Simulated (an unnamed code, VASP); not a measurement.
## Si2Ni in two plane-wave programs

Aim: how closely do two programs agree when they are given the same cell, functional and k mesh? The cell is taken from a series of runs on this material, whose earlier steps may have relaxed, scaled, displaced or heated it; both programs get it as it stands.

Calculated with the unnamed code; plane waves, with VASP 6.6.1 beside it; PBEsol.

## 1. The structure

Symmetry: Immm, No. 71, orthorhombic system. Conventional cell: a = 3.773 Å, b = 3.807 Å, c = 5.433 Å, α = 90.00°, β = 90.00°, γ = 90.00°. Nearest to Si lie 4 Ni at 2.33 Å. Ni has 8 Si at 2.33 Å nearest. Farther neighbours are not listed.

## 2. VASP: zone-centre phonons, PBEsol

Second derivatives magnify differences that forces hide, and they need a tight electronic threshold.

Lines of VASP's logs that name or quote its potential files are left out.

The input, INCAR:

```
SYSTEM = Si2Ni
PREC = Accurate
ENCUT = 600
EDIFF = 1E-08
NELM = 120
ISMEAR = 1
SIGMA = 0.2
LREAL = .FALSE.
ALGO = Normal
GGA = PS
NBANDS = 15
LASPH = .TRUE.
LORBIT = 11
LWAVE = .FALSE.
LCHARG = .FALSE.
ISIF = 2
IBRION = 8
GGA_COMPAT = .FALSE.
KPAR = 2
```

The input, POSCAR:

```
Si2Ni
1.0
   -0.0119004566      2.6797462218      2.7166827045
    2.6797462218     -0.0119004566      2.7166827045
    2.6678457652      2.6678457652      0.0000000000
Si Ni
2 1
Direct
    0.2511153930      0.2511153930      0.2488846070
    0.7488846070      0.7488846070      0.7511153930
    0.0000000000      0.0000000000      0.0000000000
```

The input, KPOINTS:

```
Automatic mesh
0
Gamma
16 16 16
0 0 0
```

The projector-augmented-wave data sets are Si and Ni (PBE family, release 64).

Started as:

```
> mpirun -np 2 vasp_std
```

Numbers of over 12 decimals in the logs are rounded to 6 here.

The program printed:

```text
[banner, memory and clock lines left out]
running    2 mpi-ranks, on    1 nodes
 distrk:  each k-point on    1 cores,    2 groups
 distr:  one band on    1 cores,    1 groups

 POSCAR found type information on POSCAR SiNi
 POSCAR found :  2 types and       3 ions
|                                                                             |
|               ----> ADVICE to this user running VASP <----                  |
|                                                                             |
|     You enforced a specific xc type in the INCAR file but a different       |
|     [... a line on the potential file left out ...]
|     I HOPE YOU KNOW WHAT YOU ARE DOING!                                     |
|                                                                             |

 LDA part: xc-table for (Slater+PW92), standard interpolation
 POSCAR, INCAR and KPOINTS ok, starting setup
 FFT: planning ... GRIDC
 FFT: planning ... GRID_SOFT
 FFT: planning ... GRID
 WAVECAR not read
 entering main loop
       N       E                     dE             d eps       ncg     rms          rms(c)
DAV:   1     0.707087006268E+02    0.70709E+02   -0.86244E+03 18718   0.138E+03
DAV:   2    -0.171825025321E+02   -0.87891E+02   -0.81041E+02 19897   0.241E+02
DAV:   3    -0.211982092273E+02   -0.40157E+01   -0.39210E+01 24316   0.556E+01
DAV:   4    -0.212677310009E+02   -0.69522E-01   -0.69436E-01 22041   0.680E+00
DAV:   5    -0.212694810829E+02   -0.17501E-02   -0.17497E-02 24609   0.116E+00    0.173E+01
DAV:   6    -0.261978713432E+02   -0.49284E+01   -0.47940E+01 20088   0.167E+02    0.256E+01
DAV:   7    -0.191285170504E+02    0.70694E+01   -0.14335E+01 23352   0.103E+02    0.403E+00
DAV:   8    -0.190323277656E+02    0.96189E-01   -0.20121E+00 27262   0.228E+01    0.273E+00
DAV:   9    -0.189820644703E+02    0.50263E-01   -0.28753E-01 22882   0.101E+01    0.694E-01
DAV:  10    -0.189792449913E+02    0.28195E-02   -0.11019E-02 26081   0.219E+00    0.299E-01
DAV:  11    -0.189790861290E+02    0.15886E-03   -0.10928E-03 28763   0.331E-01    0.608E-02
DAV:  12    -0.189791049953E+02   -0.18866E-04   -0.37727E-05 23004   0.669E-02    0.253E-02
DAV:  13    -0.189790992313E+02    0.57640E-05   -0.16902E-05 24611   0.105E-01    0.513E-03
DAV:  14    -0.189790992087E+02    0.22559E-07   -0.15150E-06 21213   0.105E-02    0.281E-03
DAV:  15    -0.189790992338E+02   -0.25090E-07   -0.21494E-07 26583   0.104E-02    0.313E-04
DAV:  16    -0.189790992619E+02   -0.28073E-07   -0.26818E-08 18814   0.135E-03    0.279E-04
DAV:  17    -0.189790992672E+02   -0.53210E-08   -0.37013E-10 12304   0.383E-04
   1 F= -.18979099E+02 E0= -.18979009E+02  d E =-.270223E-03
 Linear response reoptimize wavefunctions to high precision
DAV:   1    -0.189790992721E+02   -0.48426E-08   -0.41214E-10 13109   0.467E-04
DAV:   2    -0.189790992721E+02   -0.23192E-10   -0.22480E-10 11051   0.137E-04
 Linear response DOF=           4
 Linear response progress:
  Degree of freedom:   1/  4
       N       E                     dE             d eps       ncg     rms          rms(c)
RMM:   1    -0.201824885378E-01   -0.20182E-01    0.30533E-02155818   0.121E+00
RMM:   2    -0.176279637960E-01    0.25545E-02   -0.12261E-03 91282   0.530E-01    0.935E-02
RMM:   3    -0.177852617264E-01   -0.15730E-03   -0.42921E-04103720   0.149E-01    0.509E-02
RMM:   4    -0.179366653016E-01   -0.15140E-03   -0.62899E-05 98315   0.571E-02    0.817E-03
RMM:   5    -0.179253688376E-01    0.11296E-04   -0.38791E-06107333   0.150E-02    0.475E-03
RMM:   6    -0.179130630476E-01    0.12306E-04   -0.30312E-07108912   0.520E-03    0.704E-04
RMM:   7    -0.179176773200E-01   -0.46143E-05   -0.84459E-08108394   0.175E-03    0.453E-04
RMM:   8    -0.179160834223E-01    0.15939E-05   -0.18252E-08107824   0.681E-04    0.140E-04
RMM:   9    -0.179159993376E-01    0.84085E-07    0.13232E-08109589   0.275E-04    0.642E-05
RMM:  10    -0.179161193869E-01   -0.12005E-06   -0.18972E-09109673   0.847E-05    0.166E-05
RMM:  11    -0.179160054735E-01    0.11391E-06    0.19040E-09109383   0.370E-05    0.488E-06
RMM:  12    -0.179160048453E-01    0.62822E-09    0.51094E-10113130   0.121E-05    0.217E-06
 first order change of Fermi-energy   0.70152E-05
 force on displaced ion       1 direction 1 :  -8.414  -0.159   0.000
 Linear response progress:
  Degree of freedom:   2/  4
       N       E                     dE             d eps       ncg     rms          rms(c)
RMM:   1    -0.201358353090E-01   -0.20136E-01    0.28587E-02 46186   0.122E+00
RMM:   2    -0.175591334495E-01    0.25767E-02   -0.10782E-03 27882   0.528E-01    0.915E-02
RMM:   3    -0.177305136657E-01   -0.17138E-03   -0.43315E-04 31286   0.149E-01    0.502E-02
RMM:   4    -0.178795093450E-01   -0.14900E-03   -0.59040E-05 29113   0.585E-02    0.927E-03
RMM:   5    -0.178723929599E-01    0.71164E-05   -0.52693E-06 29316   0.251E-02    0.764E-03
RMM:   6    -0.178638150239E-01    0.85779E-05   -0.13462E-06 27544   0.137E-02    0.387E-03
RMM:   7    -0.178545103140E-01    0.93047E-05   -0.49028E-07 32405   0.575E-03    0.651E-04
RMM:   8    -0.178597753932E-01   -0.52651E-05   -0.80132E-08 31400   0.200E-03    0.452E-04
RMM:   9    -0.178577743336E-01    0.20011E-05   -0.13061E-08 32623   0.777E-04    0.637E-05
RMM:  10    -0.178576470137E-01    0.12732E-06   -0.40502E-11 33954   0.204E-04    0.234E-05
RMM:  11    -0.178576823329E-01   -0.35319E-07    0.36837E-10 33515   0.570E-05    0.875E-06
RMM:  12    -0.178577047225E-01   -0.22390E-07   -0.19833E-10 33969   0.203E-05    0.424E-06
RMM:  13    -0.178576897247E-01    0.14998E-07   -0.11693E-10 33290   0.889E-06    0.719E-07
RMM:  14    -0.178576924183E-01   -0.26936E-08   -0.25383E-10 31817   0.411E-06    0.175E-07
 first order change of Fermi-energy  -0.11563E-02
 force on displaced ion       1 direction 3 :   0.000   0.000  -7.934
 Linear response progress:
  Degree of freedom:   3/  4
       N       E                     dE             d eps       ncg     rms          rms(c)
RMM:   1    -0.191947410302E+00   -0.19195E+00   -0.11068E-01 51701   0.255E+00
RMM:   2    -0.188010066256E+00    0.39373E-02   -0.24327E-03 46789   0.617E-01    0.205E-01
RMM:   3    -0.187829905560E+00    0.18016E-03   -0.32816E-04 52056   0.138E-01    0.121E-01
RMM:   4    -0.188441845635E+00   -0.61194E-03   -0.37908E-04 54957   0.136E-01    0.760E-03
RMM:   5    -0.188398450710E+00    0.43395E-04   -0.64781E-06 56740   0.252E-02    0.436E-03
RMM:   6    -0.188383618141E+00    0.14833E-04   -0.58369E-07 57354   0.602E-03    0.138E-03
RMM:   7    -0.188378127674E+00    0.54905E-05   -0.61694E-08 51397   0.277E-03    0.727E-04
RMM:   8    -0.188372470371E+00    0.56573E-05   -0.11206E-08 57212   0.113E-03    0.224E-04
RMM:   9    -0.188370438001E+00    0.20324E-05   -0.12817E-09 57691   0.282E-04    0.374E-05
RMM:  10    -0.188370049066E+00    0.38894E-06   -0.29171E-10 58324   0.980E-05    0.168E-05
RMM:  11    -0.188370057643E+00   -0.85775E-08   -0.25070E-11 59993   0.362E-05    0.375E-06
 first order change of Fermi-energy  -0.30812E-06
 force on displaced ion       3 direction 1 : -10.293  -0.251  -0.000
 Linear response progress:
  Degree of freedom:   4/  4
       N       E                     dE             d eps       ncg     rms          rms(c)
RMM:   1    -0.192212425570E+00   -0.19221E+00   -0.11144E-01 29298   0.255E+00
RMM:   2    -0.188097726071E+00    0.41147E-02   -0.24640E-03 26457   0.620E-01    0.205E-01
RMM:   3    -0.187913872508E+00    0.18385E-03   -0.33289E-04 29372   0.138E-01    0.121E-01
RMM:   4    -0.188514643605E+00   -0.60077E-03   -0.38025E-04 31079   0.136E-01    0.773E-03
RMM:   5    -0.188473781598E+00    0.40862E-04   -0.67090E-06 31989   0.257E-02    0.498E-03
RMM:   6    -0.188467694563E+00    0.60870E-05   -0.65367E-07 28489   0.927E-03    0.378E-03
RMM:   7    -0.188454909522E+00    0.12785E-04   -0.30065E-07 31411   0.563E-03    0.651E-04
RMM:   8    -0.188449180453E+00    0.57291E-05   -0.19335E-08 33103   0.114E-03    0.264E-04
RMM:   9    -0.188446606681E+00    0.25738E-05   -0.13758E-09 31556   0.316E-04    0.413E-05
RMM:  10    -0.188446273996E+00    0.33269E-06   -0.35585E-10 33076   0.102E-04    0.167E-05
RMM:  11    -0.188446228973E+00    0.45023E-07   -0.34427E-10 33627   0.392E-05    0.524E-06
RMM:  12    -0.188446164916E+00    0.64057E-07   -0.79000E-10 34040   0.139E-05    0.139E-06
RMM:  13    -0.188446176525E+00   -0.11609E-07   -0.46102E-10 33714   0.710E-06    0.493E-07
RMM:  14    -0.188446176381E+00    0.14386E-09   -0.36190E-10 25554   0.478E-06    0.898E-08
 first order change of Fermi-energy  -0.41591E-03
 force on displaced ion       3 direction 3 :   0.000   0.000 -10.433
 Linear response finished
```

OUTCAR, selected parts (step 2):

```text
ion  position               nearest neighbor table
   1  0.251  0.251  0.249-   3 2.33   3 2.33   3 2.33   3 2.33   2 2.68   2 2.68   2 2.68   2 2.68
                             2 2.70   2 2.73
   2  0.749  0.749  0.751-   3 2.33   3 2.33   3 2.33   3 2.33   1 2.68   1 2.68   1 2.68   1 2.68
                             1 2.70   1 2.73
   3  0.000  0.000  0.000-   1 2.33   2 2.33   2 2.33   1 2.33   2 2.33   2 2.33   1 2.33   1 2.33

  LATTYP: Found a body centered orthorhombic cell.
 ALAT       =     3.7729036635
 B/A-ratio  =     1.0089213977
 C/A-ratio  =     1.4401018138

 Subroutine GETGRP returns: Found  8 space group operations
 (whereof  8 operations were pure point group operations)

The static configuration has the point symmetry D_2h.

 Found    621 irreducible k-points:

   k-points           NKPTS =    621   k-points in BZ     NKDIM =    621   number of bands    NBANDS=     15

   dimension x,y,z NGX =    30 NGY =   30 NGZ =   30
   dimension x,y,z NGXF=    60 NGYF=   60 NGZF=   60

   ENCUT  =  600.0 eV  44.10 Ry    6.64 a.u.   7.62  7.62  7.54*2*pi/ulx,y,z

   NELECT =      18.0000    total number of electrons

 k-points in reciprocal lattice and weights: Automatic mesh
   0.00000000  0.00000000  0.00000000       0.000
   0.06250000 -0.00000000  0.00000000       0.001
   0.12500000 -0.00000000  0.00000000       0.001
   0.18750000 -0.00000000  0.00000000       0.001
   0.25000000 -0.00000000  0.00000000       0.001
   0.31250000 -0.00000000  0.00000000       0.001
   0.37500000 -0.00000000  0.00000000       0.001
   0.43750000 -0.00000000  0.00000000       0.001
   0.50000000 -0.00000000  0.00000000       0.000
[...]
0.25000000  0.25000000  0.50000000       0.000
  -0.25000000  0.25000000  0.50000000       0.000

 average (electrostatic) potential at core
       1 -79.4680       2 -79.4680       3 -82.0022

  Total        0.2170815      0.2170815      0.0372142      0.1852259      0.0000000      0.0000000
  in kB        8.9142694      8.9142694      1.5281688      7.6061459      0.0000000      0.0000000
  external PRESSURE =       6.4522358 kB  Pullay stress =       0.0000000 kB

  energy-cutoff  :      600.00
  volume of cell :       39.02
      direct lattice vectors                 reciprocal lattice vectors
    -0.011900457  2.679746222  2.716682705    -0.185759893  0.185759893  0.184047993
     2.679746222 -0.011900457  2.716682705     0.185759893 -0.185759893  0.184047993
     2.667845765  2.667845765  0.000000000     0.187417131  0.187417131 -0.184047993

 POSITION                                       TOTAL-FORCE (eV/Angst)
 -----------------------------------------------------------------------------------
      1.33392      1.33392      1.36440        -0.000000     -0.000000      0.001527
      4.00177      4.00177      4.06896         0.000000      0.000000     -0.001527
      0.00000      0.00000      0.00000         0.000000      0.000000      0.000000
 -----------------------------------------------------------------------------------
    total drift:                               -0.000000     -0.000000     -0.000000

 Eigenvectors and eigenvalues of the dynamical matrix
 ----------------------------------------------------

   1 f  =   10.161635 THz    63.847436 2PiTHz  338.955662 cm-1    42.025127 meV
             X         Y         Z           dx          dy          dz
      1.333923  1.333923  1.364402    -0.500000   -0.500000   -0.000000
      4.001769  4.001769  4.068964     0.500000    0.500000    0.000000
      0.000000  0.000000  0.000000    -0.000000    0.000000    0.000000

   2 f  =    9.992494 THz    62.784694 2PiTHz  333.313737 cm-1    41.325618 meV
             X         Y         Z           dx          dy          dz
      1.333923  1.333923  1.364402    -0.500000    0.500000    0.000000
      4.001769  4.001769  4.068964     0.500000   -0.500000   -0.000000
      0.000000  0.000000  0.000000    -0.000000   -0.000000    0.000000

   3 f  =    9.621347 THz    60.452705 2PiTHz  320.933586 cm-1    39.790675 meV
             X         Y         Z           dx          dy          dz
      1.333923  1.333923  1.364402    -0.000000   -0.000000   -0.707107
      4.001769  4.001769  4.068964     0.000000   -0.000000    0.707107
      0.000000  0.000000  0.000000    -0.000000    0.000000    0.000000

   4 f  =    9.479430 THz    59.561018 2PiTHz  316.199763 cm-1    39.203756 meV
             X         Y         Z           dx          dy          dz
      1.333923  1.333923  1.364402     0.357545    0.357545   -0.000000
      4.001769  4.001769  4.068964     0.357545    0.357545    0.000000
      0.000000  0.000000  0.000000    -0.494290   -0.494290    0.000000

   5 f  =    9.431737 THz    59.261348 2PiTHz  314.608866 cm-1    39.006511 meV
             X         Y         Z           dx          dy          dz
      1.333923  1.333923  1.364402    -0.000000   -0.000000    0.505772
      4.001769  4.001769  4.068964    -0.000000   -0.000000    0.505772
      0.000000  0.000000  0.000000     0.000000    0.000000   -0.698848

   6 f  =    9.254883 THz    58.150147 2PiTHz  308.709678 cm-1    38.275105 meV
             X         Y         Z           dx          dy          dz
      1.333923  1.333923  1.364402    -0.357692    0.357692   -0.000000
      4.001769  4.001769  4.068964    -0.357692    0.357692    0.000000
      0.000000  0.000000  0.000000     0.494078   -0.494078    0.000000

   7 f/i=    0.003649 THz     0.022930 2PiTHz    0.121732 cm-1     0.015093 meV
             X         Y         Z           dx          dy          dz
      1.333923  1.333923  1.364402    -0.349516   -0.349516   -0.000000
      4.001769  4.001769  4.068964    -0.349516   -0.349516    0.000000
      0.000000  0.000000  0.000000    -0.505646   -0.505646    0.000000

   8 f/i=    0.006050 THz     0.038015 2PiTHz    0.201818 cm-1     0.025022 meV
             X         Y         Z           dx          dy          dz
      1.333923  1.333923  1.364402     0.000000    0.000000   -0.494160
      4.001769  4.001769  4.068964     0.000000    0.000000   -0.494160
      0.000000  0.000000  0.000000    -0.000000    0.000000   -0.715270

   9 f/i=    0.007452 THz     0.046821 2PiTHz    0.248567 cm-1     0.030818 meV
             X         Y         Z           dx          dy          dz
      1.333923  1.333923  1.364402    -0.349366    0.349366    0.000000
      4.001769  4.001769  4.068964    -0.349366    0.349366   -0.000000
      0.000000  0.000000  0.000000    -0.505853    0.505853    0.000000

 ELASTIC MODULI CONTR FROM IONIC RELAXATION (kBar)
 Direction    XX          YY          ZZ          XY          YZ          ZX
 --------------------------------------------------------------------------------
 XX          -0.0463     -0.0463      0.0539     -4.3594      0.0000      0.0000
 YY          -0.0463     -0.0463      0.0539     -4.3594      0.0000      0.0000
 ZZ           0.0539      0.0539     -0.0628      5.0793      0.0000     -0.0000
 XY          -4.3594     -4.3594      5.0793   -410.6490      0.0000      0.0000
 YZ           0.0000      0.0000      0.0000      0.0000   -393.3788     -5.7829
 ZX           0.0000      0.0000     -0.0000      0.0000     -5.7829   -385.8683
 --------------------------------------------------------------------------------
```

(Part 1 of 2 ends here.)

[Lines on the potential files, build, host, timing and source positions are cut from VASP's logs without a mark.]

[Logs are printed without paths, hosts, clocks, repeated set-up lines and the standing remarks that a program may print on its own settings, such as how far it seeks lower states.]

[Hosts, paths, dates, database ids (printed as entryN), source tags and the programs' standing remarks are cut or masked in the printed files.]

[VASP runs that did not converge can be left out without a line of their own.]
